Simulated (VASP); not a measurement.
# EuCuSb (P6_3/mmc) in VASP: further runs

The runs below take EuCuSb through single point, with LDA, BLYP+D3(BJ), PBEsol.

Program: VASP 6.6.1. These are calculated values, not measurements. Logs are shortened: lines on timing, memory, paths and dates and some standing lists are left out, and cuts for length are marked.

### Step 1. The cell of the first run

It takes space group P6_3/mmc (No. 194, hexagonal). The conventional cell has a = 4.376 Å, b = 4.376 Å, c = 8.070 Å, α = 90.00°, β = 90.00°, γ = 120.00°. Within 4.3 Å of Eu (site symmetry -3m) lie 6 Cu at 3.23 Å and 6 Sb at 3.23 Å and 2 Eu at 4.03 Å. Cu (site symmetry -6m2) has 3 Sb at 2.53 Å and 6 Eu at 3.23 Å within 3.3 Å. Sb (site symmetry -6m2) has 3 Cu at 2.53 Å and 6 Eu at 3.23 Å within 3.3 Å.

### Step 2. Single point, LDA, collinear spin, ferromagnetic start

The input, INCAR:

```
PREC = Accurate
ENCUT = 520
EDIFF = 1E-7
ISMEAR = 0
SIGMA = 0.1
LREAL = False
LASPH = True
NELM = 150
ALGO = Normal
ISIF = 2
LWAVE = False
LCHARG = False
ISPIN = 2
MAGMOM = 7 7 0 0 0 0
LORBIT = 11
LMAXMIX = 6
GGA = CA
NBANDS = 46
```

The input, KPOINTS:

```
regular mesh
0
Gamma
  6 6 3
```

The input, POSCAR:

```
EuCuSb
1.0
    4.3755611639      0.0000000000      0.0000000000
   -2.1877805819      3.7893471237      0.0000000000
    0.0000000000      0.0000000000      8.0697743068
Eu Cu Sb
2 2 2
Direct
    0.0000000000      0.0000000000      0.0000000000
    0.0000000000      0.0000000000      0.5000000000
    0.3333333333      0.6666666667      0.7500000000
    0.6666666667      0.3333333333      0.2500000000
    0.3333333333      0.6666666667      0.2500000000
    0.6666666667      0.3333333333      0.7500000000
```

Potentials or basis: VASP PAW PBE potentials, release 64 (Eu, Cu, Sb).

Command:

```
$ cat potpaw_PBE.64/Eu/POTCAR potpaw_PBE.64/Cu/POTCAR potpaw_PBE.64/Sb/POTCAR > POTCAR
$ mpirun -np 1 vasp_std > vasp.out
```

OUTCAR:

```text
PREC = Accurate
   ENCUT = 520
   EDIFF = 1E-7
   ISMEAR = 0
   LREAL = False
   LASPH = True
   NELM = 150
   ISIF = 2
   ISPIN = 2
   LORBIT = 11
   GGA = CA

 ion  position               nearest neighbor table
   1  0.000  0.000  0.000-   5 3.23   6 3.23   5 3.23   6 3.23   6 3.23   5 3.23
   2  0.000  0.000  0.500-   5 3.23   6 3.23   5 3.23   6 3.23   6 3.23   5 3.23
   3  0.333  0.667  0.750-   6 2.53   6 2.53   6 2.53
   4  0.667  0.333  0.250-   5 2.53   5 2.53   5 2.53
   5  0.333  0.667  0.250-   4 2.53   4 2.53   4 2.53   1 3.23   2 3.23   2 3.23   1 3.23   2 3.23
                             1 3.23
   6  0.667  0.333  0.750-   3 2.53   3 2.53   3 2.53   1 3.23   2 3.23   1 3.23   2 3.23   1 3.23
                             2 3.23

  LATTYP: Found a hexagonal cell.
 ALAT       =     4.3755611639
 C/A-ratio  =     1.8442832827

  Lattice vectors:

 A1 = (   4.3755611639,   0.0000000000,   0.0000000000)
 A2 = (  -2.1877805819,   3.7893471237,   0.0000000000)
 A3 = (   0.0000000000,   0.0000000000,   8.0697743068)

Analysis of symmetry for initial positions (statically):
=====================================================================
 Subroutine PRICEL returns:
 Original cell was already a primitive cell.

 Routine SETGRP: Setting up the symmetry group for a
 hexagonal supercell.

 Subroutine GETGRP returns: Found 24 space group operations
 (whereof 12 operations were pure point group operations)
 out of a pool of 24 trial point group operations.

The static configuration has the point symmetry D_3d.
 The point group associated with its full space group is D_6h.

Analysis of symmetry for dynamics (positions and initial velocities):
=====================================================================
 Subroutine PRICEL returns:
 Original cell was already a primitive cell.

 Routine SETGRP: Setting up the symmetry group for a
 hexagonal supercell.

 Subroutine GETGRP returns: Found 24 space group operations
 (whereof 12 operations were pure point group operations)
 out of a pool of 24 trial point group operations.

The dynamic configuration has the point symmetry D_3d.
 The point group associated with its full space group is D_6h.

Analysis of structural, dynamic, and magnetic symmetry:
=====================================================================
 Subroutine PRICEL returns:
 Original cell was already a primitive cell.

 Routine SETGRP: Setting up the symmetry group for a
 hexagonal supercell.

 Subroutine GETGRP returns: Found 24 space group operations
 (whereof 12 operations were pure point group operations)
 out of a pool of 24 trial point group operations.

The overall configuration has the point symmetry D_3d.
 The point group associated with its full space group is D_6h.

 Subroutine INISYM returns: Found 24 space group operations
 (whereof 12 operations are pure point group operations),
 and found     1 'primitive' translations

----------------------------------------------------------------------------------------

                                     Primitive cell

  volume of cell :     133.8011

  direct lattice vectors                    reciprocal lattice vectors
     4.375561164  0.000000000  0.000000000     0.228542114  0.131948851  0.000000000
    -2.187780582  3.789347124  0.000000000     0.000000000  0.263897703  0.000000000
     0.000000000  0.000000000  8.069774307     0.000000000  0.000000000  0.123919203

  length of vectors
     4.375561164  4.375561164  8.069774307     0.263897703  0.263897703  0.123919203

  position of ions in fractional coordinates (direct lattice)
     0.000000000  0.000000000  0.000000000
     0.000000000  0.000000000  0.500000000
     0.333333333  0.666666667  0.750000000
     0.666666667  0.333333333  0.250000000
     0.333333333  0.666666667  0.250000000
     0.666666667  0.333333333  0.750000000

  ion indices of the primitive-cell ions
   primitive index   ion index
                 1           1
                 2           2
                 3           3
                 4           4
                 5           5
                 6           6

----------------------------------------------------------------------------------------

 KPOINTS: regular mesh

Automatic generation of k-mesh.
 Grid dimensions read from file:
 generate k-points for:    6    6    3

 Generating k-lattice:

  Cartesian coordinates                     Fractional coordinates (reciprocal lattice)
     0.038090352  0.021991475  0.000000000     0.166666667 -0.000000000  0.000000000
     0.000000000  0.043982950  0.000000000     0.000000000  0.166666667  0.000000000
     0.000000000  0.000000000  0.041306401     0.000000000  0.000000000  0.333333333

  Length of vectors
     0.043982950  0.043982950  0.041306401

  Shift w.r.t. Gamma in fractional coordinates (k-lattice)
     0.000000000  0.000000000  0.000000000

 Subroutine IBZKPT returns following result:
 ===========================================

[... 81 lines left out ...]
  free energy    TOTEN  =       -46.47519574 eV

  energy without entropy =      -46.45722899  energy(sigma->0) =      -46.46621237

 E-fermi :   6.0636     XC(G=0): -11.0004

 val. band max:        6.0524646242   @ k =   0.5000  -0.0000   0.0000
 cond. band min:       6.1243668950   @ k =   0.1667  -0.0000   0.0000
 fundamental gap:      0.0719022708
 Fermi energy:         6.0635664166

 spin component 1

 k-point     1 :       0.0000    0.0000    0.0000
  band No.  band energies     occupation
      1     -34.9170      1.00000
      2     -34.9085      1.00000
      3     -14.0887      1.00000
      4     -13.8238      1.00000
      5     -13.8013      1.00000
      6     -13.8013      1.00000
[... 37 lines left out ...]
     44       7.6114      0.00000
     45       7.7363      0.00000

 k-point     2 :       0.1667   -0.0000    0.0000
  band No.  band energies     occupation
      1     -34.9156      1.00000
      2     -34.9072      1.00000
      3     -14.0721      1.00000
      4     -13.8461      1.00000
      5     -13.8181      1.00000
      6     -13.8112      1.00000
[... 568 lines left out ...]
 k-point    14 :       0.3333    0.3333    0.3333
  band No.  band energies     occupation
      1     -34.9087      1.00000
      2     -34.9047      1.00000
      3     -13.9609      1.00000
      4     -13.9082      1.00000
      5     -13.9082      1.00000
      6     -13.8839      1.00000
[... 37 lines left out ...]
     44       9.2644      0.00000
     45       9.2644      0.00000
 Fermi energy:         6.0635664166

 spin component 2

 k-point     1 :       0.0000    0.0000    0.0000
  band No.  band energies     occupation
      1     -32.1484      1.00000
      2     -32.1370      1.00000
      3     -12.1280      1.00000
      4     -11.7568      1.00000
      5     -11.7376      1.00000
      6     -11.7376      1.00000
[... 37 lines left out ...]
     44      10.4179      0.00000
     45      10.4663      0.00000

 k-point     2 :       0.1667   -0.0000    0.0000
  band No.  band energies     occupation
      1     -32.1464      1.00000
      2     -32.1352      1.00000
      3     -12.1002      1.00000
      4     -11.8039      1.00000
      5     -11.7523      1.00000
      6     -11.7504      1.00000
[... 568 lines left out ...]
 k-point    14 :       0.3333    0.3333    0.3333
  band No.  band energies     occupation
      1     -32.1370      1.00000
      2     -32.1316      1.00000
      3     -11.9333      1.00000
      4     -11.8901      1.00000
      5     -11.8901      1.00000
      6     -11.8516      1.00000
[... 37 lines left out ...]
     44      10.5475      0.00000
     45      10.5475      0.00000
 [bands above 45 left out]

------------------------ aborting loop because EDIFF is reached ----------------------------------------

  FORCE on cell =-STRESS in cart. coord.  units (eV):
  Direction    XX          YY          ZZ          XY          YZ          ZX
  --------------------------------------------------------------------------------------
  -------------------------------------------------------------------------------------
  Total        0.3934074      0.3934074     -0.0015156      0.0000000      0.0000000      0.0000000
  in kB        4.7107875      4.7107875     -0.0181477      0.0000000      0.0000000      0.0000000
  external PRESSURE =       3.1344758 kB  Pullay stress =       0.0000000 kB

 VOLUME and BASIS-vectors are now :
 -----------------------------------------------------------------------------
  energy-cutoff  :      520.00
  volume of cell :      133.80
      direct lattice vectors                 reciprocal lattice vectors
     4.375561164  0.000000000  0.000000000     0.228542114  0.131948851  0.000000000
    -2.187780582  3.789347124  0.000000000     0.000000000  0.263897703  0.000000000
     0.000000000  0.000000000  8.069774307     0.000000000  0.000000000  0.123919203

 POSITION                                       TOTAL-FORCE (eV/Angst)
 -----------------------------------------------------------------------------------
      0.00000      0.00000      0.00000        -0.000000      0.000000     -0.000000
      0.00000      0.00000      4.03489        -0.000000      0.000000     -0.000000
     -0.00000      2.52623      6.05233         0.000000      0.000000      0.000000
      2.18778      1.26312      2.01744         0.000000      0.000000     -0.000000
     -0.00000      2.52623      2.01744         0.000000     -0.000000     -0.000000
      2.18778      1.26312      6.05233        -0.000000     -0.000000     -0.000000
 -----------------------------------------------------------------------------------
    total drift:                               -0.000000      0.000000     -0.000000

  FREE ENERGIE OF THE ION-ELECTRON SYSTEM (eV)
  ---------------------------------------------------
  free  energy   TOTEN  =       -46.4751957384 eV

  energy  without entropy=      -46.4572289924  energy(sigma->0) =      -46.46621237

 total charge

# of ion       s       p       d       f       tot
--------------------------------------------------
    1        2.030   5.692   0.410   6.581  14.714
    2        2.030   5.692   0.410   6.581  14.714
    3        0.473   0.380   9.211   0.000  10.063
    4        0.473   0.380   9.211   0.000  10.063
    5        1.104   1.446   0.041   0.000   2.590
    6        1.104   1.446   0.041   0.000   2.590
--------------------------------------------------
tot          7.214  15.034  19.324  13.163  54.734

 magnetization (x)

# of ion       s       p       d       f       tot
--------------------------------------------------
    1       -0.006  -0.082   0.105   6.546   6.563
    2       -0.006  -0.082   0.105   6.546   6.563
    3       -0.001   0.017   0.001   0.000   0.018
    4       -0.001   0.017   0.001   0.000   0.018
    5       -0.007  -0.032   0.008   0.000  -0.031
    6       -0.007  -0.032   0.008   0.000  -0.031
--------------------------------------------------
tot         -0.029  -0.193   0.227  13.093  13.098
```

It took 14 min on 1 thread of Oxide Virtual Turin-like, shared host; peak memory 0.31 GiB.

Results:

```yaml
Free_energy: -46.4752 eV
Pressure: 0.3 GPa
Band_gap_on_the_k_mesh: zero (filled and empty bands overlap)
Net_moment: 13.99 μB per cell
Site_moments: Eu +6.56; Cu +0.02; Sb -0.03 μB
Valence_electrons_inside_the_program's_atomic_spheres: Eu 14.71; Cu 10.06; Sb 2.59
```

Caveat: the PAW data sets were made with another functional, which shifts forces and pressure a little; spin-orbit coupling is left out, which moves the levels of the heavy elements; without U or exact exchange the f levels are misplaced, which can shift volumes. The state reached can hang on the start; a lower one may exist.

### Step 3. Single point, BLYP+D3(BJ), collinear spin, ferromagnetic start

This run uses another cell than the first one, of 23.03 Å³/atom, 1.033 times its volume.

The input, INCAR:

```
PREC     = Accurate       # precision mode
ENCUT    = 520            # plane-wave cutoff, eV
EDIFF    = 1E-6           # SCF threshold, eV
ISMEAR   = 0              # smearing method
SIGMA    = 0.1            # smearing width, eV
LREAL    = False          # projectors in reciprocal space
LASPH    = True           # aspherical terms in the spheres
NELM     = 150            # most SCF steps
ALGO     = Normal         # electronic algorithm
ISIF     = 2              # what is computed and relaxed
LWAVE    = False          # write WAVECAR
LCHARG   = False          # write CHGCAR
ISPIN    = 2              # spin polarisation
MAGMOM   = 7 7 0 0 0 0    # initial moments
LORBIT   = 11             # projections on sites
LMAXMIX  = 6              # l up to which the mixer works
GGA      = B5             # functional
ALDAX    = 1.0          
AGGAX    = 1.0          
AGGAC    = 1.0          
ALDAC    = 0.0          
IVDW     = 12             # dispersion correction
VDW_S6   = 1.0          
VDW_S8   = 2.6996       
VDW_A1   = 0.4298       
VDW_A2   = 4.2359       
NBANDS   = 46             # bands
```

KPOINTS is that of step 2.

POSCAR: that of step 2 with these lines changed.

```diff
@@ -2,5 +2,5 @@
 1.0
-    4.3755611639      0.0000000000      0.0000000000
-   -2.1877805819      3.7893471237      0.0000000000
-    0.0000000000      0.0000000000      8.0697743068
+    4.4694368925      0.0000000000      0.0000000000
+   -2.2347184462      3.8706458895      0.0000000000
+    0.0000000000      0.0000000000      7.9874055673
 Eu Cu Sb
```

Potentials or basis: VASP PAW PBE potentials, release 64 (Eu, Cu, Sb).

Command:

```
$ cat potpaw_PBE.64/Eu/POTCAR potpaw_PBE.64/Cu/POTCAR potpaw_PBE.64/Sb/POTCAR > POTCAR
$ mpirun -np 1 vasp_std > vasp.out
```

It took 18 min on 1 thread of Oxide Virtual Turin-like, shared host; peak memory 0.39 GiB.

Results (log left out):

```yaml
Free_energy: -44.3283 eV
Pressure: 0.2 GPa
Band_gap_on_the_k_mesh: zero (filled and empty bands overlap)
Net_moment: 13.98 μB per cell
Site_moments: Eu +6.59; Cu +0.01; Sb -0.03 μB
Valence_electrons_inside_the_program's_atomic_spheres: Eu 14.79; Cu 10.04; Sb 2.60
Dispersion_energy_per_atom: -1.108 eV
```

Stress tensor (GPa, compression positive):
```
0.31 0.00 0.00
0.00 0.31 0.00
0.00 0.00 0.09
```

Levels at points of the mesh, in eV from the Fermi level:
Spin up:
```tsv
k point	band 37	band 38	band 39	band 40	band 41	band 42	band 43	band 44
(0.00, 0.00, 0.00)	-0.24	0.24	0.32	0.77	0.77	0.85	0.85	1.17
(0.50, 0.00, 0.00)	-0.24	-0.24	-0.22	-0.18	-0.06	0.18	2.63	3.01
```
Spin down:
```
           k point  band 24  band 25  band 26  band 27  band 28  band 29
(0.00, 0.00, 0.00)    -0.73     0.03     0.03     0.71     0.82     1.32
(0.50, 0.00, 0.00)    -1.77    -1.73    -1.59    -0.06     0.58     2.52
```

Caveat: the PAW data sets were made with another functional, which shifts forces and pressure a little; spin-orbit coupling is left out, which moves the levels of the heavy elements; without U or exact exchange the f levels are misplaced, which can shift volumes; pairwise dispersion overbinds metals, which lowers pressure and volume.

### Step 4. Single point, PBEsol, collinear spin, ferromagnetic start

This run uses another cell than the first one, of 23.18 Å³/atom, 1.040 times its volume.

The input, INCAR:

```
SYSTEM = EuCuSb
PREC     = Accurate       ! precision mode
ENCUT    = 520            ! plane-wave cutoff, eV
EDIFF    = 1E-6           ! SCF threshold, eV
ISMEAR   = 0              ! smearing method
SIGMA    = 0.1            ! smearing width, eV
LREAL    = .False.        ! projectors in reciprocal space
LASPH    = .True.         ! aspherical terms in the spheres
NELM     = 150            ! most SCF steps
ALGO     = Normal         ! electronic algorithm
ISIF     = 2              ! what is computed and relaxed
LWAVE    = .False.        ! write WAVECAR
LCHARG   = .True.         ! write CHGCAR
ISPIN    = 2              ! spin polarisation
MAGMOM   = 7 7 0 0 0 0    ! initial moments
LORBIT   = 11             ! projections on sites
LMAXMIX  = 6              ! l up to which the mixer works
GGA      = PS             ! functional
LELF     = .True.         ! ELF
LVHAR    = .True.       
NBANDS   = 46             ! bands
```

The input, KPOINTS:

```
regular mesh
0
Gamma
  6 6 3
  0 0 0
```

POSCAR: that of step 3 with these lines changed.

```diff
@@ -2,5 +2,5 @@
 1.0
-    4.4694368925      0.0000000000      0.0000000000
-   -2.2347184462      3.8706458895      0.0000000000
-    0.0000000000      0.0000000000      7.9874055673
+    4.4241162271      0.0000000000      0.0000000000
+   -2.2120581136      3.8313970420      0.0000000000
+    0.0000000000      0.0000000000      8.2062056871
 Eu Cu Sb
```

Command:

```
$ cat potpaw_PBE.64/Eu/POTCAR potpaw_PBE.64/Cu/POTCAR potpaw_PBE.64/Sb/POTCAR > POTCAR
$ mpirun -np 1 vasp_std > vasp.out
```

Wall time 16 min (1 thread of Oxide Virtual Turin-like, shared host); peak memory 0.41 GiB.

Results (log left out):

```yaml
Free_energy: -45.6049 eV
Pressure: -0.1 GPa
Band_gap_on_the_k_mesh: zero (filled and empty bands overlap)
Net_moment: 14.02 μB per cell
Site_moments: Eu +6.56; Cu +0.01; Sb -0.04 μB
Valence_electrons_inside_the_program's_atomic_spheres: Eu 14.71; Cu 10.00; Sb 2.55
```

Stress tensor (GPa, compression positive):
```
 0.02  0.00  0.00
 0.00  0.02  0.00
 0.00  0.00 -0.22
```

Levels at points of the mesh, in eV from the Fermi level:
Spin up:
```
           k point  band 36  band 37  band 38  band 39  band 40  band 41  band 42  band 43  band 44  band 45
(0.00, 0.00, 0.00)    -0.21    -0.20     0.15     0.26     0.88     0.88     1.00     1.00     1.43     1.43
(0.50, 0.00, 0.00)    -0.23    -0.22    -0.22    -0.21    -0.17    -0.07    -0.03     2.60     3.03     3.39
```
Spin down:
| k point | band 23 | band 24 | band 25 | band 26 | band 27 | band 28 | band 29 | band 30 |
| --- | --- | --- | --- | --- | --- | --- | --- | --- |
| (0.00, 0.00, 0.00) | -0.81 | -0.78 | 0.23 | 0.23 | 0.81 | 1.08 | 1.54 | 1.54 |
| (0.50, 0.00, 0.00) | -2.40 | -1.63 | -1.62 | -1.46 | 0.05 | 0.42 | 2.55 | 3.25 |

Caveat: the PAW data sets were made with another functional, which shifts forces and pressure a little; spin-orbit coupling is left out, which moves the levels of the heavy elements; without U or exact exchange the f levels are misplaced, which can shift volumes.

### Step 5. The runs side by side

```csv
level,cell,gap on the mesh (eV),pressure (GPa),moment (μB)
LDA,"a = 4.376, b = 4.376, c = 8.070 Å, angles 90.0, 90.0, 120.0°, 6 atoms",none,0.3,13.99
BLYP+D3(BJ),"a = 4.469, b = 4.469, c = 7.987 Å, angles 90.0, 90.0, 120.0°, 6 atoms",none,0.2,13.98
PBEsol,"a = 4.424, b = 4.424, c = 8.206 Å, angles 90.0, 90.0, 120.0°, 6 atoms",none,-0.1,14.02
```

Alike in all rows: task single point; potentials or basis VASP PAW PBE potentials, release 64 (Eu, Cu, Sb); spin collinear, ferromagnetic start; k mesh 6 × 6 × 3; cutoff (eV) 520; smearing gaussian 0.1 eV.

Caveats: the PAW data sets were made with another functional, which shifts forces and pressure a little; spin-orbit coupling is left out, which moves the levels of the heavy elements; without U or exact exchange the f levels are misplaced, which can shift volumes; pairwise dispersion overbinds metals, which lowers pressure and volume (some runs).

Total energies depend on the potentials used, so only differences within one code and one set of settings carry meaning.
